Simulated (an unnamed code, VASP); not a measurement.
# ZrO2 in two plane-wave programs, part 2 of 2

Wanted: the spread between two codes on one cell, functional and k mesh.  The cell is a member of a volume series, scaled by 0.98 from a relaxed one, so a pressure remains.

VASP 6.6.1 and the unnamed code.

So far: The starting structure; VASP: zone-centre phonons, LDA.

## (2) VASP: zone-centre phonons, LDA (continued)

Level of this step: LDA; plane waves and PAW (Zr_sv, O) (VASP).

Numbers of over 12 decimals in the logs are rounded to 6 here.

From OUTCAR (step 2):

```text
ion  position               nearest neighbor table
   1  0.000  0.000  0.000-   3 2.16   3 2.16   3 2.16   2 2.16   3 2.16   2 2.16   2 2.16   2 2.16

  LATTYP: Found a face centered cubic cell.
 ALAT       =     4.9971631202

 Subroutine GETGRP returns: Found 48 space group operations
 (whereof 48 operations were pure point group operations)

The static configuration has the point symmetry O_h .

 Found    104 irreducible k-points:

   k-points           NKPTS =    104   k-points in BZ     NKDIM =    104   number of bands    NBANDS=     18

   dimension x,y,z NGX =    28 NGY =   28 NGZ =   28
   dimension x,y,z NGXF=    56 NGYF=   56 NGZF=   56

   ENCUT  =  560.0 eV  41.16 Ry    6.42 a.u.   6.82  6.82  6.82*2*pi/ulx,y,z

   NELECT =      24.0000    total number of electrons

 k-points in reciprocal lattice and weights: Automatic mesh
   0.00000000  0.00000000  0.00000000       0.000
   0.07142857  0.00000000  0.00000000       0.003
   0.14285714  0.00000000  0.00000000       0.003
   0.21428571  0.00000000  0.00000000       0.003
   0.28571429  0.00000000  0.00000000       0.003
   0.35714286  0.00000000  0.00000000       0.003
   0.42857143  0.00000000  0.00000000       0.003
   0.50000000  0.00000000  0.00000000       0.001
   0.07142857  0.07142857  0.00000000       0.002
[...]
-0.28571429  0.42857143  0.21428571       0.009
  -0.28571429  0.50000000  0.21428571       0.004

 average (electrostatic) potential at core
       1 -74.7256       2 -67.0687       3 -67.0687

  Total        1.1089395      1.1089395      1.1089395      0.0000000     -0.0000000      0.0000000
  in kB       56.9518537     56.9518537     56.9518537      0.0000000     -0.0000000      0.0000000
  external PRESSURE =      56.9518537 kB  Pullay stress =       0.0000000 kB

  energy-cutoff  :      560.00
  volume of cell :       31.20
      direct lattice vectors                 reciprocal lattice vectors
     0.000000000  2.498581560  2.498581560    -0.200113540  0.200113540  0.200113540
     2.498581560  0.000000000  2.498581560     0.200113540 -0.200113540  0.200113540
     2.498581560  2.498581560  0.000000000     0.200113540  0.200113540 -0.200113540

 POSITION                                       TOTAL-FORCE (eV/Angst)
 -----------------------------------------------------------------------------------
      0.00000      0.00000      0.00000         0.000000      0.000000      0.000000
      1.24929      1.24929      1.24929         0.000000      0.000000     -0.000000
      3.74787      3.74787      3.74787        -0.000000     -0.000000      0.000000
 -----------------------------------------------------------------------------------
    total drift:                                0.000000      0.000000      0.000000

 MACROSCOPIC STATIC DIELECTRIC TENSOR (including local field effects in DFT)
 ------------------------------------------------------
           5.799622    -0.000000    -0.000000
          -0.000000     5.799622    -0.000000
           0.000000     0.000000     5.799622
 ------------------------------------------------------

 PIEZOELECTRIC TENSOR (including local field effects)  for field in x, y, z        (C/m^2)
          XX          YY          ZZ          XY          YZ          ZX
  --------------------------------------------------------------------------------
  x     0.00000     0.00000     0.00000     0.00000     0.00000     0.00000
  y     0.00000     0.00000     0.00000     0.00000     0.00000     0.00000
  z     0.00000     0.00000     0.00000     0.00000     0.00000     0.00000

 BORN EFFECTIVE CHARGES (including local field effects) (in |e|, cummulative output)
 ---------------------------------------------------------------------------------
 ion    1
    1     5.74802     0.00000     0.00000
    2     0.00000     5.74802     0.00000
    3     0.00000     0.00000     5.74802
 ion    2
    1    -2.87401     0.00000     0.00000
    2     0.00000    -2.87401     0.00000
    3     0.00000     0.00000    -2.87401
 ion    3
    1    -2.87401     0.00000     0.00000
    2     0.00000    -2.87401     0.00000
    3     0.00000     0.00000    -2.87401

 Eigenvectors and eigenvalues of the dynamical matrix
 ----------------------------------------------------

   1 f  =   17.955042 THz   112.814857 2PiTHz  598.915740 cm-1    74.256054 meV
             X         Y         Z           dx          dy          dz
      0.000000  0.000000  0.000000     0.000000   -0.000000   -0.000000
      1.249291  1.249291  1.249291    -0.707106    0.000817   -0.000000
      3.747872  3.747872  3.747872     0.707106   -0.000817   -0.000000

   2 f  =   17.955042 THz   112.814857 2PiTHz  598.915740 cm-1    74.256054 meV
             X         Y         Z           dx          dy          dz
      0.000000  0.000000  0.000000    -0.000000   -0.000000    0.000000
      1.249291  1.249291  1.249291    -0.000000   -0.000000   -0.707107
      3.747872  3.747872  3.747872     0.000000    0.000000    0.707107

   3 f  =   17.955042 THz   112.814857 2PiTHz  598.915740 cm-1    74.256054 meV
             X         Y         Z           dx          dy          dz
      0.000000  0.000000  0.000000     0.000000   -0.000000    0.000000
      1.249291  1.249291  1.249291     0.000817    0.707106   -0.000000
      3.747872  3.747872  3.747872    -0.000817   -0.707106    0.000000

   4 f  =    8.647226 THz    54.332124 2PiTHz  288.440417 cm-1    35.762038 meV
             X         Y         Z           dx          dy          dz
      0.000000  0.000000  0.000000     0.502017    0.088151    0.011751
      1.249291  1.249291  1.249291    -0.598980   -0.105177   -0.014020
      3.747872  3.747872  3.747872    -0.598980   -0.105177   -0.014020

   5 f  =    8.647226 THz    54.332124 2PiTHz  288.440417 cm-1    35.762038 meV
             X         Y         Z           dx          dy          dz
      0.000000  0.000000  0.000000    -0.050210    0.225348    0.454562
      1.249291  1.249291  1.249291     0.059907   -0.268873   -0.542360
      3.747872  3.747872  3.747872     0.059907   -0.268873   -0.542360

   6 f  =    8.647226 THz    54.332124 2PiTHz  288.440417 cm-1    35.762038 meV
             X         Y         Z           dx          dy          dz
      0.000000  0.000000  0.000000     0.073401   -0.448751    0.230574
      1.249291  1.249291  1.249291    -0.087578    0.535426   -0.275109
      3.747872  3.747872  3.747872    -0.087578    0.535426   -0.275109

   7 f/i=    0.002363 THz     0.014845 2PiTHz    0.078808 cm-1     0.009771 meV
             X         Y         Z           dx          dy          dz
      0.000000  0.000000  0.000000     0.002344    0.006414   -0.860247
      1.249291  1.249291  1.249291     0.000982    0.002688   -0.360495
      3.747872  3.747872  3.747872     0.000982    0.002688   -0.360495

   8 f/i=    0.002363 THz     0.014845 2PiTHz    0.078808 cm-1     0.009771 meV
             X         Y         Z           dx          dy          dz
      0.000000  0.000000  0.000000     0.835533    0.204794    0.003804
      1.249291  1.249291  1.249291     0.350138    0.085821    0.001594
      3.747872  3.747872  3.747872     0.350138    0.085821    0.001594

   9 f/i=    0.002363 THz     0.014845 2PiTHz    0.078808 cm-1     0.009771 meV
             X         Y         Z           dx          dy          dz
      0.000000  0.000000  0.000000     0.204816   -0.835517   -0.005671
      1.249291  1.249291  1.249291     0.085830   -0.350132   -0.002377
      3.747872  3.747872  3.747872     0.085830   -0.350132   -0.002377

 MACROSCOPIC STATIC DIELECTRIC TENSOR IONIC CONTRIBUTION
 ------------------------------------------------------
          26.427455    -0.000000     0.000000
          -0.000000    26.427455    -0.000000
           0.000000    -0.000000    26.427455
 ------------------------------------------------------

 ELASTIC MODULI CONTR FROM IONIC RELAXATION (kBar)
 Direction    XX          YY          ZZ          XY          YZ          ZX
 --------------------------------------------------------------------------------
 XX          -0.0000     -0.0000      0.0000     -0.0000      0.0000      0.0000
 YY          -0.0000     -0.0000     -0.0000      0.0000      0.0000      0.0000
 ZZ           0.0000     -0.0000     -0.0000      0.0000     -0.0000      0.0000
 XY          -0.0000      0.0000      0.0000   -409.9687      0.0000     -0.0000
 YZ           0.0000      0.0000     -0.0000      0.0000   -409.9687     -0.0000
 ZX           0.0000      0.0000      0.0000     -0.0000     -0.0000   -409.9687
 --------------------------------------------------------------------------------

 PIEZOELECTRIC TENSOR IONIC CONTR  for field in x, y, z        (C/m^2)
          XX          YY          ZZ          XY          YZ          ZX
  --------------------------------------------------------------------------------
  x    -0.00000     0.00000    -0.00000     0.00000     0.00000    -0.00000
  y     0.00000    -0.00000     0.00000    -0.00000    -0.00000     0.00000
  z     0.00000    -0.00000    -0.00000     0.00000    -0.00000     0.00000
```

Energies printed during the response cycles are not total energies of the cell.

## (3) the unnamed code: zone-centre phonons, LDA

The unnamed code runs on its default PAW (the set named soft_2) files.

The same cell, functional (in two slightly different forms) and mesh now go to the unnamed code, which takes its cutoff from its data sets.

Input file input.yaml:

```yaml
crystal:
  lattice:
    - [0.0, 2.4985815601, 2.4985815601]
    - [2.4985815601, 0.0, 2.4985815601]
    - [2.4985815601, 2.4985815601, 0.0]
  atoms:
    - { symbol: Zr, position: [0.0, 0.0, 0.0] }
    - { symbol: O, position: [0.25, 0.25, 0.25] }
    - { symbol: O, position: [0.75, 0.75, 0.75] }
hamiltonian:
  xc: lda
  pseudopotentials: { kind: paw }
kpoints:
  mp_grid: { grid: [14, 14, 14] }
scf:
  occupations: { method: fixed }
phonons:
  method: dfpt
  qpoints: [[0, 0, 0]]
  dielectric: true
  rigid_motions: translations
```

Started as:

```
dft run input.yaml --threads 4 --pin off --max-ram 9216MiB --backend cpu --events-out ev --progress --plain --runs-dir out
```

Log:

```text
Engine: dft, aarch64-unknown-linux-gnu
Pseudopotentials: kind: paw
Pseudopotential: Zr, paw, valence charge 12, recommended cutoff 420 eV (normal), Zr.paw
Pseudopotential: O, paw, valence charge 6, recommended cutoff 420 eV (normal), O.paw
Functional definition: SPW92
  exchange = slater_x
  correlation = pw_c
Crystal: 3 atoms, lattice volume = 31.197 Å³
Basis set: ecut = 420 eV, 609 PW (Γ), exchange–correlation on 48×48×48 points (8 copies of the dense FFT grid, shifted against one another)
Bands: 16, of which v1, the nominal top of the filled ones, is band 12 counted from 1 (11 counted from 0)
Symmetry: 48 space group operations
k-points: 428 of 2744 (irreducible under 4 space group operations, time reversal used)
Non-local potential: Zr, projectors of the file, l = 0: 3, l = 1: 2, l = 2: 2, l = 3: 2
Non-local potential: O, projectors of the file, l = 0: 2, l = 1: 2, l = 2: 1
PAW form: soft (Blöchl's): semilocal exchange-correlation on the pseudo side does not see the compensation charge
PAW frozen core: Zr, regenerated for the run's functional, and the local potential with it (the file was generated under x = pbe(κ = 0.804, μ = 0.219515), c = pbe(β = 0.066725))
PAW frozen core: O, regenerated for the run's functional, and the local potential with it (the file was generated under x = pbe(κ = 0.804, μ = 0.219515), c = pbe(β = 0.066725))
PAW one-centre angular grid: Zr, 590 points (default); XC on 64 Gauss nodes
PAW one-centre angular grid: O, 110 points (default); XC on 64 Gauss nodes
Initial density: superposition of atomic densities (neutral atoms: chi_scale 0, normalization atom), corrected by the library's trained network
Initial wavefunctions: pseudopotential atomic-orbital guess
Functional: x = slater, c = lda
SCF iter   1: F=—  HF=-5193.561729 eV  |F-HF|=—  |Δ(HF+E_count)|=         —  Δρ=1.68e-2  dr2=7.60e-2  ethr=1.77e-3  ⟨swp⟩=4.0  Hψ=30081  notcnv=0  defer=854
preconditioner: auto → none  [insulator: Δε(μ)=3.169 eV  Ē_g=17.445 eV  n_scr=14 (ndim 8)  ℏωp=31.2 eV  f_vac=0.020  ε∞_Penn≈4.2]
SCF iter   2: F=—  HF=-5193.552091 eV  |F-HF|=—  |Δ(HF+E_count)|=   9.64e-3  Δρ=1.22e-2  dr2=3.52e-2  ethr=3.17e-4  ⟨swp⟩=2.0  Hψ=14320  notcnv=0  defer=856
SCF iter   3: F=—  HF=-5193.542422 eV  |F-HF|=—  |Δ(HF+E_count)|=   9.67e-3  Δρ=2.42e-3  dr2=7.32e-4  ethr=1.47e-4  ⟨swp⟩=2.0  Hψ=10396  notcnv=0  defer=856
SCF iter   4: F=—  HF=-5193.542233 eV  |F-HF|=—  |Δ(HF+E_count)|=   1.89e-4  Δρ=3.43e-4  dr2=1.58e-5  ethr=3.05e-6  ⟨swp⟩=2.4  Hψ=11772  notcnv=0  defer=856
SCF iter   5: F=—  HF=-5193.542231 eV  |F-HF|=—  |Δ(HF+E_count)|=   2.14e-6  Δρ=2.67e-5  dr2=1.77e-7  ethr=6.58e-8  ⟨swp⟩=2.7  Hψ=11229  notcnv=0  defer=8
SCF iter   6: F=—  HF=-5193.542230 eV  |F-HF|=—  |Δ(HF+E_count)|=   2.71e-8  Δρ=5.97e-6  dr2=6.40e-9  ethr=7.36e-10  ⟨swp⟩=2.1  Hψ=10699  notcnv=0
SCF iter   7: F=—  HF=-5193.542230 eV  |F-HF|=—  |Δ(HF+E_count)|=  9.49e-10  Δρ=8.91e-7  dr2=1.30e-10  ethr=2.67e-11  ⟨swp⟩=2.6  Hψ=11039  notcnv=0
SCF iter   8: F=-5193.542230 eV  HF=-5193.542230 eV  |F-HF|=1.82e-12  |Δ(HF+E_count)|=  1.73e-11  Δρ=4.90e-8  dr2=3.27e-13  ethr=1.00e-12  ⟨swp⟩=6.9  Hψ=37456  notcnv=0
SCF 1 converged in 8 iterations: F = -5193.542230 eV  dr2 = 3.27e-13
  greatest PAW one-centre occupation: 0.997 electrons in one spin orbital (limit 2), on the Zr atom at site 0 (counted from 0), in its partial waves of l = 0
NSCF: frozen V_eff on 2 k-points
DFPT response loops at Γ: preconditioner auto → none (the input reference at scf.mixing.eps_inf says where Resta's filter doesn't serve); β = 0.50; Broyden in place of MSR1
SCF converged after 8 iterations
Free energy (F): -5193.542230 eV
Harris-Foulkes:  -5193.542230 eV  (|F-HF|=1.82e-12)
Internal energy: -5193.542230 eV  (E = F + TS)
E sigma→0 (E₀):  -5193.542230 eV
Fermi energy:    12.708618 eV
--- Per-component energies (eV) ---
  E_band       = -45.829730
  E_kinetic    = 690.214438
  E_local      = -1100.756520  (includes V_loc(G=0)·N_el)
  E_nonlocal   = 179.366367
  E_hartree    = 361.614534
  E_xc         = -309.298305
  E_vxc        = -382.048709  (∫ρ·V_xc dr)
  E_paw        = -3142.597765  (= ΣΔE_a)
  E_vpaw       = -155.839472  (= ΣTr[D̂ρ^β])
  E_aug_tail   = 0.005087  (compensation charges beyond the density's cutoff)
  E_ewald      = -1872.654311
  E_core_change = 0.564244  (= ΣΔE_core)
  E_smearing   = -0.000000  (= −TS)
  E_closure    = 0.000000  (closes the sum)
  Σ components = -5193.542230   (vs F -5193.542230, Δ=0.00e0)
--- Band table (eV; the first three rows and the last of 428) ---
  k-point 0: bands = [... 8 lower, 7.0992, 12.1460, 12.1460, 12.1460, 16.1013, 16.1013, 19.4977, 22.7829]
  k-point 1: bands = [... 8 lower, 7.2611, 12.0136, 12.0332, 12.0332, 16.2238, 16.2238, 19.6792, 22.5463]
  k-point 2: bands = [... 8 lower, 7.7069, 11.6734, 11.7616, 11.7616, 16.5109, 16.5109, 20.0420, 22.0836]
  k-point 427: bands = [... 8 lower, 10.0400, 10.2537, 11.3537, 12.3729, 17.2362, 17.4694, 19.4983, 19.6332]
--- Phonons (Γ-DFPT): 2 representative perturbations + reference, on 428 of 2744 k-points (Σ response iterations 6) ---
  k mesh reduced under 4 symmetry operations, with k and −k counted as one. Each operation leaves every solved perturbation unchanged. A smaller set is not considered because the run solves the response to a homogeneous field
  ASR residual: 3.433e-5 → 0.000e0 eV/Å²; symmetrization residual: 7.704e-7 eV/Å²
  ASR residual per site (eV/Å²): 4.79e-7 3.43e-5 3.43e-5
  Γ frequencies (cm⁻¹): 0.00 0.00 0.00 284.37 284.37 284.37 596.39 596.39 596.39
  ε∞ (high-frequency dielectric tensor):
        5.789952    -0.000000     0.000000
        0.000000     5.789952     0.000000
        0.000000     0.000000     5.789952
  ε⁰ (static dielectric tensor: ions relaxed, cell fixed):
       32.966032    -0.000000     0.000000
       -0.000000    32.966032     0.000000
        0.000000     0.000000    32.966032
  ε⁰ − ε∞ (ionic part):
       27.176079    -0.000000     0.000000
       -0.000000    27.176079     0.000000
        0.000000     0.000000    27.176079
  softest optical mode at Γ: 284.37 cm⁻¹; the repairs (sum rule, projections) moved no ω² at Γ by more than (0.84 cm⁻¹)²
  Born effective charges Z* (e; rows j = field, columns β = displacement):
    site 0:
         5.74500   -0.00000   -0.00000
        -0.00000    5.74500   -0.00000
        -0.00000    0.00000    5.74500
    site 1:
        -2.87250    0.00000   -0.00000
        -0.00000   -2.87250   -0.00000
         0.00000   -0.00000   -2.87250
    site 2:
        -2.87250   -0.00000    0.00000
         0.00000   -2.87250    0.00000
        -0.00000   -0.00000   -2.87250
  Z* charge neutrality: 1.013e-6 e pre-enforcement
  k-mesh period / interband length: 49.5 Å / 1.42 Å = 34.72 at k = (0.0000, 0.0000, 0.0000), direct gap 3.955 eV — 14 or more, which is no proof of convergence
  optical modes at Γ without the LO–TO term, one row a degenerate level:
      ω (cm⁻¹)  modes    IR ((D/Å)²/amu)
        284.37      3            96.4321
        596.39      3             0.0000
  optical modes at Γ + LO–TO along q̂ = [1.0000, 0.0000, 0.0000]:
      ω (cm⁻¹)  modes    IR ((D/Å)²/amu)
        284.37      2            64.2881
        596.39      3             0.0000
        678.54      1            32.1440
  optical modes at Γ + LO–TO along q̂ = [0.0000, 1.0000, 0.0000]:
      ω (cm⁻¹)  modes    IR ((D/Å)²/amu)
        284.37      2            64.2881
        596.39      3             0.0000
        678.54      1            32.1440
  optical modes at Γ + LO–TO along q̂ = [0.0000, 0.0000, 1.0000]:
      ω (cm⁻¹)  modes    IR ((D/Å)²/amu)
        284.37      2            64.2881
        596.39      3             0.0000
        678.54      1            32.1440
--- Phonons (arbitrary-q DFPT): 1 explicit q-point ---
  q = [0, 0, 0] (of the zone-centre solve; hermiticity 1.00e-7, symmetrization 1.30e-8): -0.00 -0.00 0.00 284.37 284.37 284.37 596.39 596.39 596.39
  sum rule: each row above includes the acoustic sum rule's correction from the zone centre's row sums; it moved no ω² by more than (0.76 cm⁻¹)²
```

The job ended after 44 s (4 threads of Arm Neoverse N1, shared host; peak memory 1.1 GiB; 2.8 min of CPU time).

In the SCF lines HF is the Harris–Foulkes energy and dr2 the Hartree energy of the density residual, in eV; the loop may stop once dr2 is under the threshold and the program's other checks hold. Hψ counts applications of the Hamiltonian.

## (4) Side by side

Known differences besides the PAW data sets themselves: the two LDA forms differ slightly; the cutoff is 420 eV in the unnamed code and 560 eV in VASP; the unnamed code makes its cores anew for this functional, VASP keeps those of its LDA data sets. Total energies have different zeros and are not compared.

Compared:

```tsv
quantity	unnamed code	VASP	difference
ε∞ xx	5.79	5.80	-0.17 %
ε∞ yy	5.79	5.80	-0.17 %
ε∞ zz	5.79	5.80	-0.17 %
Born charge of Zr1 (mean of the diagonal) (e)	5.75	5.75	0.00
Born charge of O2 (mean of the diagonal) (e)	-2.87	-2.87	0.00
mode 4 to 6 (cm⁻¹)	284.4	288.4	-1.41 %
mode 7 to 9 (cm⁻¹)	596.4	598.9	-0.42 %
```

## (5) Further runs

An all-electron run, which needs no data sets, serves as referee.

```tsv
run	difference in mode 4 to 6 (%)
as above	-1.4
The unnamed code's all-electron LAPW method	-1.7
```

The further unnamed-code run took 3 min on 4 threads of Arm Neoverse N1, shared host.

## (6) Summary of results

| Property | Result |
| --- | --- |
| difference in mode 4 to 6 (zone-centre phonons, LDA, volume scaled by 0.98) | -1.4 % |

**Reading.** The difference in mode 4 to 6 is -1.4 % (zone-centre phonons, LDA), within the 3 % picked in this series as the mark of a large difference. For zone-centre phonons, LDA: no further run halves the difference in mode 4 to 6; only the unnamed code's side was varied. The all-electron run, which needs no data set, lies 1.7 % from VASP and 0.25 % from the unnamed code's PAW result, so it sides with the unnamed code. Differences of this kind measure data sets and numerical settings, not the functional's error against experiment.

[Lines on the potential files, build, host, timing and source positions are cut from VASP's logs without a mark.]

[Logs are printed without paths, hosts, clocks, repeated set-up lines and the standing remarks that a program may print on its own settings, such as how far it seeks lower states.]

[Hosts, paths, dates, database ids (printed as entryN), source tags and the programs' standing remarks are cut or masked in the printed files.]
